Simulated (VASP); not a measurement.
Input of a VASP 6.6.1 run:

INCAR

```
SYSTEM = KCo2As2
ALGO = Normal
EDIFF = 1E-6
EDIFFG = -0.01
ENCUT = 600
GGA = PS
IBRION = 2
ISIF = 3
ISMEAR = 1
KPAR = 2
LASPH = .True.
LCHARG = .False.
LREAL = .False.
LWAVE = .False.
NELM = 80
NSW = 90
PREC = Accurate
SIGMA = 0.1
```

File KPOINTS:

```
k-points
0
Gamma
  14 14 14
  0 0 0
```

The input POSCAR:

```
KCo2As2
1.0
   -1.8699690938      1.8699690938      6.8199068568
    1.8699690938     -1.8699690938      6.8199068568
    1.8699690938      1.8699690938     -6.8199068568
K Co As
1 2 2
Direct
    0.0000000000      0.0000000000      0.0000000000
    0.7500000000      0.2500000000      0.5000000000
    0.2500000000      0.7500000000      0.5000000000
    0.3465498600      0.3465498600      0.0000000000
    0.6534501400      0.6534501400      0.0000000000
```

Potentials or basis: VASP PAW PBE potentials, release 64 (K_sv, Co, As).

The run is started by

```bash
$ cat potpaw_PBE.64/K_sv/POTCAR potpaw_PBE.64/Co/POTCAR potpaw_PBE.64/As/POTCAR > POTCAR
$ mpirun -np 2 vasp_std > vasp.out
```

Estimate the relaxed cell.

a = 7.239 Å, b = 7.239 Å, c = 7.239 Å, α = 150.23°, β = 150.23°, γ = 42.61°.

Predict the space group after relaxing (to 0.05 Å).

I4/mmm (No. 139).

Step by step:
| step | energy change (eV) | largest force (eV/Å) | pressure (GPa) | volume (Å³) |
| --- | --- | --- | --- | --- |
| 1 | 0.0000 | 0.0143 | -1.01 | 95.39 |
| 2 | -0.0024 | 0.2453 | 0.61 | 93.73 |
| 3 | -0.0035 | 0.1622 | 0.08 | 94.31 |
| 4 | -0.0035 | 0.1547 | -0.03 | 94.37 |
| 5 | -0.0035 | 0.1583 | 0.01 | 94.34 |
| 6 | -0.0053 | 0.0958 | -0.05 | 94.03 |
| 7 | -0.0064 | 0.0206 | -0.09 | 93.45 |
| 8 | -0.0064 | 0.0086 | -0.05 | 93.51 |
| 9 | -0.0064 | 0.0021 | -0.05 | 93.54 |
| 10 | -0.0066 | 0.0095 | 0.06 | 93.40 |
| 11 | -0.0067 | 0.0214 | 0.16 | 93.25 |
| 12 | -0.0068 | 0.0108 | 0.14 | 93.26 |
| 13 | -0.0069 | 0.0095 | -0.01 | 93.29 |

Caveat: the PAW data sets were made with another functional, which shifts forces and pressure a little. Spin polarisation is off, so any magnetic state and its effect on volume and gap are missing.

The PBEsol cell relaxation behind this (5 atoms in its input) needed 56 min on 2 MPI ranks of Intel Xeon 6975P-C (Granite Rapids). The host was shared, so the time is rough.
